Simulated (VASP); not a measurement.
# BaSr3 (Fm-3m) in VASP: further runs, part 2 of 2

VASP 6.6.1. The steps go on from the part before.

### Step 4. Single point, PBEsol

This run uses another cell than the first one, of 56.38 Å³/atom.

INCAR reads:

```
SYSTEM = BaSr3
PREC = Accurate ; ENCUT = 520
EDIFF = 1E-7 ; ISMEAR = 1
SIGMA = 0.2 ; LREAL = .False.
LASPH = .True. ; NELM = 60
ALGO = Normal ; ISIF = 2
LWAVE = .False. ; LCHARG = .False.
GGA = PS ; NBANDS = 28
```

KPOINTS reads:

```
regular mesh
0
Gamma
  4 4 4
  0 0 0
```

POSCAR reads:

```
BaSr3
1.0
    0.0000000000      4.8313044115      4.8313044115
    4.8313044115      0.0000000000      4.8313044115
    4.8313044115      4.8313044115      0.0000000000
Ba Sr
1 3
Direct
    0.0000000000      0.0000000000      0.0000000000
    0.2500000000      0.2500000000      0.2500000000
    0.7500000000      0.7500000000      0.7500000000
    0.5000000000      0.5000000000      0.5000000000
```

Potentials or basis: VASP PAW PBE potentials, release 64 (Ba_sv, Sr_sv).

The run is started by

```bash
$ cat potpaw_PBE.64/Ba_sv/POTCAR potpaw_PBE.64/Sr_sv/POTCAR > POTCAR
$ mpirun -np 1 vasp_std > vasp.out
```

OUTCAR:

```text
SYSTEM = BaSr3
   PREC = Accurate
   ENCUT = 520
   EDIFF = 1E-7
   ISMEAR = 1
   LREAL = .False.
   LASPH = .True.
   NELM = 60
   ISIF = 2
   GGA = PS

 ion  position               nearest neighbor table
   1  0.000  0.000  0.000-   3 4.18   3 4.18   3 4.18   2 4.18   3 4.18   2 4.18   2 4.18   2 4.18
                             4 4.83   4 4.83   4 4.83   4 4.83   4 4.83   4 4.83
   2  0.250  0.250  0.250-   1 4.18   1 4.18   1 4.18   1 4.18   4 4.18   4 4.18   4 4.18   4 4.18
                             3 4.83   3 4.83   3 4.83   3 4.83   3 4.83   3 4.83
   3  0.750  0.750  0.750-   4 4.18   4 4.18   4 4.18   1 4.18   4 4.18   1 4.18   1 4.18   1 4.18
                             2 4.83   2 4.83   2 4.83   2 4.83   2 4.83   2 4.83
   4  0.500  0.500  0.500-   2 4.18   2 4.18   2 4.18   2 4.18   3 4.18   3 4.18   3 4.18   3 4.18
                             1 4.83   1 4.83   1 4.83   1 4.83   1 4.83   1 4.83

  LATTYP: Found a face centered cubic cell.
 ALAT       =     9.6626088230

  Lattice vectors:

 A1 = (   0.0000000000,   4.8313044115,   4.8313044115)
 A2 = (   4.8313044115,   0.0000000000,   4.8313044115)
 A3 = (   4.8313044115,   4.8313044115,   0.0000000000)

Analysis of symmetry for initial positions (statically):
=====================================================================
 Subroutine PRICEL returns:
 Original cell was already a primitive cell.

 Routine SETGRP: Setting up the symmetry group for a
 face centered cubic supercell.

 Subroutine GETGRP returns: Found 48 space group operations
 (whereof 48 operations were pure point group operations)
 out of a pool of 48 trial point group operations.

The static configuration has the point symmetry O_h .

Analysis of symmetry for dynamics (positions and initial velocities):
=====================================================================
 Subroutine PRICEL returns:
 Original cell was already a primitive cell.

 Routine SETGRP: Setting up the symmetry group for a
 face centered cubic supercell.

 Subroutine GETGRP returns: Found 48 space group operations
 (whereof 48 operations were pure point group operations)
 out of a pool of 48 trial point group operations.
[... 110 lines left out ...]
  Fermi-wavevector in a.u.,A,eV,Ry     =   0.919787  1.738145 11.510630  0.846007
  Thomas-Fermi vector in A             =   2.045019
   LORBIT       =      0    0 simple, 1 ext, 2 COOP (PROOUT), +10 PAW based schemes
   GGA     = PS    functional components
   LHFCALC =     F    Hartree Fock is set to
   AEXX    =    0.0000 exact exchange contribution
   IVDW    =     0    specifies the selected vdW correction
   LEPSILON=     F    determine dielectric tensor
   LRPA    =     F    only Hartree local field effects (RPA)
 non-spin polarized calculation
 Methfessel and Paxton  Order N= 1 SIGMA  =   0.20
  energy-cutoff  :      520.00
  volume of cell :      225.54
 maximum number of plane-waves:      6116
 NGX is ok and might be reduce to    54
   NGX = 25   NGY = 25   NGZ = 25

 number of electron      40.0000000 magnetization

 Free energy of the ion-electron system (eV)
  ---------------------------------------------------
  ext. energy  EPLUGINS =         0.00000000
  ---------------------------------------------------
  free energy    TOTEN  =        -7.62444937 eV

  energy without entropy =       -7.62622763  energy(sigma->0) =       -7.62504213

 E-fermi :   1.5549     XC(G=0):  -7.4842

 val. band max:        1.5388779071   @ k =  -0.2500   0.2500   0.0000
 cond. band min:       1.6262241772   @ k =   0.2500   0.2500   0.0000
 fundamental gap:      0.0873462701
 Fermi energy:         1.5548602469

 k-point     1 :       0.0000    0.0000    0.0000
  band No.  band energies     occupation
      1     -34.9805      2.00000
      2     -34.9700      2.00000
      3     -34.9632      2.00000
      4     -27.2221      2.00000
      5     -17.0111      2.00000
      6     -17.0111      2.00000
[... 237 lines left out ...]
     27       3.0234     -0.00000
     28       3.1006     -0.00000

------------------------ aborting loop because EDIFF is reached ----------------------------------------

  FORCE on cell =-STRESS in cart. coord.  units (eV):
  Direction    XX          YY          ZZ          XY          YZ          ZX
  --------------------------------------------------------------------------------------
  -------------------------------------------------------------------------------------
  Total       -1.1121558     -1.1121558     -1.1121558      0.0000000      0.0000000      0.0000000
  in kB       -7.9004715     -7.9004715     -7.9004715      0.0000000      0.0000000      0.0000000
  external PRESSURE =      -7.9004715 kB  Pullay stress =       0.0000000 kB

 VOLUME and BASIS-vectors are now :
 -----------------------------------------------------------------------------
  energy-cutoff  :      520.00
  volume of cell :      225.54
      direct lattice vectors                 reciprocal lattice vectors
     0.000000000  4.831304411  4.831304411    -0.103491719  0.103491719  0.103491719
     4.831304411  0.000000000  4.831304411     0.103491719 -0.103491719  0.103491719
     4.831304411  4.831304411  0.000000000     0.103491719  0.103491719 -0.103491719

 POSITION                                       TOTAL-FORCE (eV/Angst)
 -----------------------------------------------------------------------------------
      0.00000      0.00000      0.00000        -0.000000     -0.000000      0.000000
      2.41565      2.41565      2.41565         0.000000      0.000000     -0.000000
      7.24696      7.24696      7.24696         0.000000      0.000000      0.000000
      4.83130      4.83130      4.83130        -0.000000     -0.000000      0.000000
 -----------------------------------------------------------------------------------
    total drift:                                0.000000      0.000000     -0.000000

  FREE ENERGIE OF THE ION-ELECTRON SYSTEM (eV)
  ---------------------------------------------------
  free  energy   TOTEN  =        -7.6244493738 eV

  energy  without entropy=       -7.6262276345  energy(sigma->0) =       -7.62504213
```

stdout:

```text
POSCAR found type information on POSCAR BaSr
 POSCAR found :  2 types and       4 ions
 scaLAPACK will be used
 -----------------------------------------------------------------------------
|                                                                             |
|                                                                             |
|     You enforced a specific xc type in the INCAR file but a different       |
|     I HOPE YOU KNOW WHAT YOU ARE DOING!                                     |
|                                                                             |
 -----------------------------------------------------------------------------

 LDA part: xc-table for (Slater+PW92), standard interpolation
 POSCAR, INCAR and KPOINTS ok, starting setup
 FFT: planning ... GRIDC
 FFT: planning ... GRID_SOFT
 FFT: planning ... GRID
 WAVECAR not read
 entering main loop
```

It took 55 s on 1 thread of Intel Xeon Platinum 8488C (Sapphire Rapids), shared host; peak memory 0.38 GiB.

Results:

```
Free energy            : -7.6244 eV
Pressure               : -0.8 GPa
Band gap on the k mesh : zero (bands 20 and 21 overlap by 0.15 eV)
```

Caveat: the PAW data sets were made with another functional, which shifts forces and pressure a little; spin-orbit coupling is left out, which moves the levels of the heavy elements.

### Step 5. Overview

| cell | gap on the mesh (eV) | pressure (GPa) |
| --- | --- | --- |
| a = 6.705 Å, angles 60.0°, 4 atoms | none | -0.2 |
| a = 6.770 Å, angles 60.0°, 4 atoms | none | -0.5 |
| a = 6.832 Å, angles 60.0°, 4 atoms | none | -0.8 |

Alike in all rows: task single point; level PBEsol; potentials or basis VASP PAW PBE potentials, release 64 (Ba_sv, Sr_sv); no spin polarisation; k mesh 4 × 4 × 4; cutoff (eV) 520; smearing methfessel-paxton 0.2 eV.

Caveats: the PAW data sets were made with another functional, which shifts forces and pressure a little; spin-orbit coupling is left out, which moves the levels of the heavy elements.

Total energies depend on the potentials used, so only differences within one code and one set of settings carry meaning.

The gap in the log of VASP goes by the Fermi energy; the results here count the filled bands.